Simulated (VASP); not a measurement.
# Native point defects of ZrB2, part 6 of 8

Wanted: a map of the native defects of ZrB2, all in one supercell and at one level. The start is a cell from a database of measured crystal structures.

VASP 6.6.1, plane waves and PAW; the level of theory is named at each step.

So far, formation energy of the neutral defect (eV): step 7 (energies of this defect, 53 atoms, defect vacancy, element …) 5.55.

### 8. Relaxing the defect, 53 atoms, defect B vacancy

This step: PBE; plane waves and PAW (Zr_sv, B) (VASP 6.6.1).

System of this step: Zr18B35. The cell holds 53 atoms: 18 Zr and 35 B. Cell: a = 9.524 Å, b = 9.524 Å, c = 7.077 Å, α = 90.0°, β = 90.0°, γ = 120.0°. It derives from ZrB2. Nearest the centre at fractional (0.222, 0.111, 0.250): B42 at 1.83 Å, B40 at 1.83 Å, B36 at 1.83 Å, Zr10 at 2.55 Å, Zr9 at 2.55 Å, Zr7 at 2.55 Å, Zr8 at 2.55 Å, Zr1 at 2.55 Å.

The input, INCAR:

```
SYSTEM = Zr18B35
PREC = Normal
ENCUT = 320
EDIFF = 1E-05
NELM = 120
ISMEAR = 1
SIGMA = 0.2
LREAL = Auto
ALGO = Fast
GGA = PE
NBANDS = 200
LASPH = .TRUE.
LORBIT = 11
LWAVE = .FALSE.
LCHARG = .TRUE.
KPAR = 4
NCORE = 2
IBRION = 2
NSW = 50
ISIF = 2
EDIFFG = -0.03
POTIM = 0.4
MAXMIX = 40
ISYM = 2
```

The input, POSCAR:

```
Zr18B35
1.0
    9.5242072161      0.0000000000      0.0000000000
   -4.7621036082      8.2482054000      0.0000000000
    0.0000000000      0.0000000000      7.0767205454
Zr B
18 35
Direct
    0.0000000000      0.0000000000      0.0000000000
    0.0000000000      0.0000000000      0.5000000000
    0.0000000000      0.3333333300      0.0000000000
    0.0000000000      0.3333333300      0.5000000000
    0.0000000000      0.6666666700      0.0000000000
    0.0000000000      0.6666666700      0.5000000000
    0.3333333300      0.0000000000      0.0000000000
    0.3333333300      0.0000000000      0.5000000000
    0.3333333300      0.3333333300      0.0000000000
    0.3333333300      0.3333333300      0.5000000000
    0.3333333300      0.6666666700      0.0000000000
    0.3333333300      0.6666666700      0.5000000000
    0.6666666700      0.0000000000      0.0000000000
    0.6666666700      0.0000000000      0.5000000000
    0.6666666700      0.3333333300      0.0000000000
    0.6666666700      0.3333333300      0.5000000000
    0.6666666700      0.6666666700      0.0000000000
    0.6666666700      0.6666666700      0.5000000000
    0.2222222200      0.1111111100      0.7500000000
    0.2222222200      0.4444444400      0.2500000000
    0.2222222200      0.4444444400      0.7500000000
    0.2222222200      0.7777777800      0.2500000000
    0.2222222200      0.7777777800      0.7500000000
    0.5555555600      0.1111111100      0.2500000000
    0.5555555600      0.1111111100      0.7500000000
    0.5555555600      0.4444444400      0.2500000000
    0.5555555600      0.4444444400      0.7500000000
    0.5555555600      0.7777777800      0.2500000000
    0.5555555600      0.7777777800      0.7500000000
    0.8888888900      0.1111111100      0.2500000000
    0.8888888900      0.1111111100      0.7500000000
    0.8888888900      0.4444444400      0.2500000000
    0.8888888900      0.4444444400      0.7500000000
    0.8888888900      0.7777777800      0.2500000000
    0.8888888900      0.7777777800      0.7500000000
    0.1111111100      0.2222222200      0.2500000000
    0.1111111100      0.2222222200      0.7500000000
    0.1111111100      0.5555555600      0.2500000000
    0.1111111100      0.5555555600      0.7500000000
    0.1111111100      0.8888888900      0.2500000000
    0.1111111100      0.8888888900      0.7500000000
    0.4444444400      0.2222222200      0.2500000000
    0.4444444400      0.2222222200      0.7500000000
    0.4444444400      0.5555555600      0.2500000000
    0.4444444400      0.5555555600      0.7500000000
    0.4444444400      0.8888888900      0.2500000000
    0.4444444400      0.8888888900      0.7500000000
    0.7777777800      0.2222222200      0.2500000000
    0.7777777800      0.2222222200      0.7500000000
    0.7777777800      0.5555555600      0.2500000000
    0.7777777800      0.5555555600      0.7500000000
    0.7777777800      0.8888888900      0.2500000000
    0.7777777800      0.8888888900      0.7500000000
```

The input, KPOINTS:

```
Automatic mesh
0
Gamma
3 3 3
0 0 0
```

The projector-augmented-wave data sets are Zr_sv and B (PBE family, release 64).

On the command line:

```sh
$ mpirun -np 8 vasp_std
```

Log:

```text
[... set-up lines as in an earlier step ...]
 entering main loop
       N       E                     dE             d eps       ncg     rms          rms(c)
DAV:   1     0.205814239515E+04    0.20581E+04   -0.12408E+05  2400   0.111E+03
DAV:   2    -0.269393028512E+03   -0.23275E+04   -0.22402E+04  2792   0.363E+02
DAV:   3    -0.470736559572E+03   -0.20134E+03   -0.19895E+03  3504   0.876E+01
DAV:   4    -0.486887448029E+03   -0.16151E+02   -0.16122E+02  3600   0.208E+01
DAV:   5    -0.487746732410E+03   -0.85928E+00   -0.85916E+00  3280   0.411E+00    0.887E+01
RMM:   6    -0.437070836723E+03    0.50676E+02   -0.13902E+02  2612   0.186E+01    0.405E+01
RMM:   7    -0.440968186910E+03   -0.38974E+01   -0.10722E+02  2849   0.132E+01    0.762E+00
RMM:   8    -0.439748670464E+03    0.12195E+01   -0.27664E+01  2546   0.995E+00    0.990E+00
RMM:   9    -0.438970220003E+03    0.77845E+00   -0.32959E+00  2918   0.357E+00    0.166E+00
RMM:  10    -0.439065704127E+03   -0.95484E-01   -0.17939E+00  3499   0.162E+00    0.146E+00
RMM:  11    -0.439200307841E+03   -0.13460E+00   -0.86426E-01  3471   0.124E+00    0.358E+00
RMM:  12    -0.439111885914E+03    0.88422E-01   -0.29905E-01  2983   0.119E+00    0.108E+00
RMM:  13    -0.439122992430E+03   -0.11107E-01   -0.12908E-01  3807   0.525E-01    0.103E+00
RMM:  14    -0.439127046067E+03   -0.40536E-02   -0.37052E-02  4106   0.241E-01    0.106E+00
RMM:  15    -0.439126988433E+03    0.57634E-04   -0.13388E-02  4119   0.147E-01    0.111E+00
RMM:  16    -0.439121123561E+03    0.58649E-02   -0.11104E-02  3122   0.313E-01    0.359E-01
RMM:  17    -0.439120722631E+03    0.40093E-03   -0.51655E-03  3568   0.134E-01    0.331E-01
RMM:  18    -0.439119813747E+03    0.90888E-03   -0.27033E-03  3687   0.792E-02    0.227E-01
RMM:  19    -0.439119959845E+03   -0.14610E-03   -0.10373E-03  3910   0.427E-02    0.190E-01
WARNING in EDDRMM: call to ZHEGV failed, returncode =   6  3     74
RMM:  20    -0.439119770047E+03    0.18980E-03   -0.60322E-04  3632   0.314E-02    0.155E-01
RMM:  21    -0.439119394811E+03    0.37524E-03   -0.71018E-04  3616   0.381E-02    0.102E-01
RMM:  22    -0.439119220496E+03    0.17432E-03   -0.43400E-04  3475   0.283E-02    0.766E-02
RMM:  23    -0.439119182833E+03    0.37663E-04   -0.22917E-04  2805   0.167E-02    0.688E-02
WARNING in EDDRMM: call to ZHEGV failed, returncode =   8  4     95
RMM:  24    -0.439119096493E+03    0.86340E-04   -0.20883E-04  3156   0.174E-02    0.528E-02
RMM:  25    -0.439119022814E+03    0.73679E-04   -0.24427E-04  3280   0.200E-02    0.294E-02
RMM:  26    -0.439119000233E+03    0.22581E-04   -0.12907E-04  2940   0.143E-02    0.160E-02
WARNING in EDDRMM: call to ZHEGV failed, returncode =   6  3     95
RMM:  27    -0.439118994281E+03    0.59518E-05   -0.99531E-05  2619   0.122E-02
   1 F= -.43911899E+03 E0= -.43912142E+03  d E =-.439119E+03
 curvature:   0.00 expect dE= 0.000E+00 dE for cont linesearch  0.000E+00
 trial: gam= 0.00000 g(F)=  0.229E+00 g(S)=  0.000E+00 ort = 0.000E+00 (trialstep = 0.100E+01)
 search vector abs. value=  0.229E+00
 bond charge predicted
       N       E                     dE             d eps       ncg     rms          rms(c)
DAV:   1    -0.439257525260E+03   -0.13853E+00   -0.16385E+01  2824   0.109E+01    0.901E-01
RMM:   2    -0.440837642819E+03   -0.15801E+01   -0.74998E+00  2607   0.472E+00    0.615E+00
RMM:   3    -0.439357908956E+03    0.14797E+01   -0.24787E+00  2400   0.344E+00    0.506E+00
RMM:   4    -0.439279716083E+03    0.78193E-01   -0.71518E-01  2569   0.150E+00    0.845E-01
RMM:   5    -0.439276694002E+03    0.30221E-02   -0.26683E-01  3089   0.774E-01    0.181E-01
RMM:   6    -0.439279937612E+03   -0.32436E-02   -0.40889E-02  3311   0.334E-01    0.391E-01
RMM:   7    -0.439279878595E+03    0.59018E-04   -0.48294E-03  3737   0.110E-01    0.278E-01
RMM:   8    -0.439279900314E+03   -0.21719E-04   -0.18830E-03  3877   0.769E-02    0.122E-01
RMM:   9    -0.439279597288E+03    0.30303E-03   -0.94008E-04  3669   0.539E-02    0.578E-02
RMM:  10    -0.439279509449E+03    0.87839E-04   -0.16558E-03  3490   0.601E-02    0.233E-02
RMM:  11    -0.439279504508E+03    0.49408E-05   -0.45518E-04  3174   0.418E-02    0.284E-02
RMM:  12    -0.439279501085E+03    0.34223E-05   -0.15752E-04  3254   0.233E-02    0.171E-02
WARNING in EDDRMM: call to ZHEGV failed, returncode =   6  3     64
RMM:  13    -0.439279512851E+03   -0.11765E-04   -0.10516E-04  2708   0.145E-02    0.132E-02
RMM:  14    -0.439279513230E+03   -0.37896E-06   -0.27646E-05  1989   0.108E-02
   2 F= -.43927951E+03 E0= -.43927861E+03  d E =-.160519E+00
[...]
WARNING in EDDRMM: call to ZHEGV failed, returncode =   6  3    116
[...]
WARNING in EDDRMM: call to ZHEGV failed, returncode =   8  4     58
[... from here on, the cycles between the ionic steps are left out ...]
   3 F= -.43930959E+03 E0= -.43930626E+03  d E =-.190601E+00
[...]
WARNING in EDDRMM: call to ZHEGV failed, returncode =   8  4    116
[...]
WARNING in EDDRMM: call to ZHEGV failed, returncode =   6  3     71
   4 F= -.43933816E+03 E0= -.43933518E+03  d E =-.285652E-01
[...]
WARNING in EDDRMM: call to ZHEGV failed, returncode =   6  3     34
WARNING in EDDRMM: call to ZHEGV failed, returncode =   8  4     38
[...]
WARNING in EDDRMM: call to ZHEGV failed, returncode =   6  3     66
   5 F= -.43934305E+03 E0= -.43934027E+03  d E =-.334594E-01
 curvature:  -1.06 expect dE=-0.412E-02 dE for cont linesearch -0.173E-05
 trial: gam= 0.09588 g(F)=  0.387E-02 g(S)=  0.000E+00 ort = 0.259E-03 (trialstep = 0.126E+01)
 search vector abs. value=  0.430E-02
 bond charge predicted
       N       E                     dE             d eps       ncg     rms          rms(c)
DAV:   1    -0.439344261373E+03   -0.12101E-02   -0.78619E-01  2632   0.254E+00    0.135E-01
RMM:   2    -0.439346242706E+03   -0.19813E-02   -0.19577E-02  2650   0.366E-01    0.128E-01
RMM:   3    -0.439345954431E+03    0.28827E-03   -0.21523E-03  3147   0.111E-01    0.893E-02
RMM:   4    -0.439345847003E+03    0.10743E-03   -0.80991E-04  3553   0.518E-02    0.522E-02
RMM:   5    -0.439345840808E+03    0.61950E-05   -0.31886E-04  3700   0.264E-02    0.366E-02
RMM:   6    -0.439345844132E+03   -0.33245E-05   -0.15443E-04  3327   0.190E-02    0.268E-02
RMM:   7    -0.439345846377E+03   -0.22446E-05   -0.51151E-05  2512   0.122E-02
   6 F= -.43934585E+03 E0= -.43934307E+03  d E =-.279203E-02
 trial-energy change:   -0.002792  1 .order   -0.002809   -0.004925   -0.000693
 step:   1.4718(harm=  1.4718)  dis= 0.00451  next Energy=  -439.345920 (dE=-0.287E-02)
 reached required accuracy - stopping structural energy minimisation
```

Run time: 2.1 min. Hardware: 8 MPI ranks of Intel Xeon 6975P-C (Granite Rapids), shared host; peak memory 2.1 GiB.

From OUTCAR (step 8):

```text
   NELECT =     321.0000    total number of electrons

 E-fermi :  10.0725

 k-point     1 :       0.0000    0.0000    0.0000
  band No.  band energies     occupation
    ...
    157       8.7991      2.00000
    158       8.7992      2.00000
    159      10.1195      0.61462
    160      10.1280      0.54995
    161      10.1281      0.54922
    162      10.8900     -0.00000
    163      10.8900     -0.00000
    164      11.1134     -0.00000
    165      11.1134     -0.00000
    166      11.9092     -0.00000
    ...

  Total        0.0805610      0.0805610    -10.5724379     -0.0000000      0.0000000      0.0000000
  in kB        0.2321749      0.2321749    -30.4695034     -0.0000000      0.0000000      0.0000000
  external PRESSURE =     -10.0017179 kB  Pullay stress =       0.0000000 kB

 POSITION                                       TOTAL-FORCE (eV/Angst)
 -----------------------------------------------------------------------------------
      0.00841      0.00486      0.02792        -0.007055     -0.004073      0.006616
      0.00841      0.00486      3.51044        -0.007055     -0.004073     -0.006616
      7.93588      2.74996      0.00768         0.005583     -0.003223      0.005383
      7.93588      2.74996      3.53068         0.005583     -0.003223     -0.005383
      6.34947      5.49769      0.00768        -0.000000      0.006446      0.005383
      6.34947      5.49769      3.53068        -0.000000      0.006446     -0.005383
      3.16632      0.00486      0.02792         0.007055     -0.004073      0.006616
      3.16632      0.00486      3.51044         0.007055     -0.004073     -0.006616
      1.58737      2.73969      0.02792        -0.000000      0.008147      0.006616
      1.58737      2.73969      3.51044        -0.000000      0.008147     -0.006616
     -0.00075      5.49837      0.00087         0.002416      0.001395     -0.009830
     -0.00075      5.49837      3.53749         0.002416      0.001395      0.009830
      6.34947      0.00086      0.00087         0.000000     -0.002790     -0.009830
      6.34947      0.00086      3.53749         0.000000     -0.002790      0.009830
      4.76307      2.74996      0.00768        -0.005583     -0.003223      0.005383
      4.76307      2.74996      3.53068        -0.005583     -0.003223     -0.005383
      3.17548      5.49837      0.00087        -0.002416      0.001395     -0.009830
      3.17548      5.49837      3.53749        -0.002416      0.001395      0.009830
      1.58737      0.91647      5.30754         0.000000      0.000000     -0.000000
     -0.01386      3.66427      1.76918        -0.013089      0.000800     -0.000000
     -0.00070      3.65746      5.30754         0.012794      0.002988     -0.000000
     -1.59568      6.40406      1.76918        -0.005852     -0.011736     -0.000000
     -1.59500      6.41887      5.30754         0.008985      0.009585     -0.000000
      4.76765      0.92927      1.76918         0.007237      0.010936     -0.000000
[...]
-----------------------------------------------------------------------------------
    total drift:                               -0.000615     -0.000228      0.000000

  FREE ENERGIE OF THE ION-ELECTRON SYSTEM (eV)
  ---------------------------------------------------
  free  energy   TOTEN  =      -439.3458463770 eV

  energy  without entropy=     -439.3375110920  energy(sigma->0) =     -439.34306795

[... 7 parts as in an earlier step ...]

[... 11 further parts left out ...]
```

This run has no spin polarisation. Its electron count is odd, so without a moment it is a metal by construction.

Relaxation path:

```csv
step,energy less that of the first step (eV),largest force (eV/Å)
1,0.0000,1.1297
2,-0.1605,0.5984
3,-0.1906,0.2412
4,-0.2192,0.1221
5,-0.2241,0.0800
6,-0.2269,0.0283
```

The atoms that moved most (Å):

```csv
atom,dx,dy,dz,length
B42,0.087,0.050,0.000,0.100
B36,-0.087,0.050,0.000,0.100
B40,0.000,-0.100,0.000,0.100
Zr2,0.008,0.005,-0.028,0.030
Zr8,-0.008,0.005,-0.028,0.030
Zr1,0.008,0.005,0.028,0.030
Zr7,-0.008,0.005,0.028,0.030
Zr10,0.000,-0.010,-0.028,0.030
```

This step gave:

```
electronic cycles       : 75
electrons               : 321
free energy (TOTEN)     : -439.3458 eV
energy at zero smearing : -439.3431 eV
Fermi energy            : 10.07 eV
```

Valence density in the ab plane at fractional z = 0.250, through the centre, with atoms of B within 0.45 Å of it. It is the smooth field of the valence electrons, not physical close to the nuclei.

Ten even steps from '0' (0.08 e/Å³) to '9' (0.79 e/Å³), each cell a mean:
```
123454211124797321124797421
347786322357786422357786422
686587544686487544686487544
997899878897898888897898888
877899688766788689766788689
444686575333586575333576586
223589852112589752112589853
113588521113588521113588521
124897421124797321124897421
357786422257786322357786422
686487544686487544686487544
898898888898898888998898888
766788688766788689766788689
333586675333576575333586575
113589842112489852112589752
113698521113589631113588521
136997310124898521124797321
367786210147777532357786422
795574100267488655686487555
998741001368899888998898889
765310001246789689766788689
322100000123586675333586675
110000000112489752112489742
001121110113588521113588521
```
Columns run along a (9.5 Å), rows up along b (9.5 Å). Atoms in or near the plane, at fractional coordinates: B at (0.22, 0.44), B at (0.22, 0.78), B at (0.56, 0.11), B at (0.56, 0.44), B at (0.56, 0.78), B at (0.89, 0.11), B at (0.89, 0.44), B at (0.89, 0.78), B at (0.11, 0.23), B at (0.11, 0.56), B at (0.11, 0.88), B at (0.46, 0.23), B at (0.44, 0.56), B at (0.44, 0.89) and more.

The run ended after 6 ionic steps, 0.227 eV below its first step, once the forces on the free atoms met EDIFFG = -0.03.

The 3 first neighbours (B) lie 1.83 Å from the site in the perfect crystal and 1.93 Å on average after the relaxation (+5.5 %).

### 9. This defect's formation energies, 53 atoms, defect vacancy, element B

This step: point defect, PBE; plane waves and PAW (VASP 6.6.1).

This step runs nothing: it gathers the runs above.

This step gave:

```yaml
formation_energy_of_the_neutral_defect: 3.233 eV
```

Formation energy:

```csv
formation energy (eV),largest move (Å)
3.233,0.1004
```

E_f is E(defect cell) less E(perfect cell), corrected for the atoms exchanged with their references.

References, in eV an atom: B -6.698 (crystal R-3m) and Zr -8.517 (crystal P6_3/mmc). They were run at the supercell's cutoff and functional, without U, and count each element from its own phase.

(Part 6 of 8 ends here.)

[Lines on the potential files, build, host, timing and source positions are cut from VASP's logs without a mark.]

[Logs are printed without paths, hosts, clocks, repeated set-up lines and the standing remarks that a program may print on its own settings, such as how far it seeks lower states.]

[Hosts, paths, dates, database ids (printed as entryN), source tags and the programs' standing remarks are cut or masked in the printed files.]

[Runs that stopped without an error message from VASP are left out.]

[In band tables of VASP the shares of atoms and orbitals are scaled to a sum of 1 inside the atoms' spheres.]
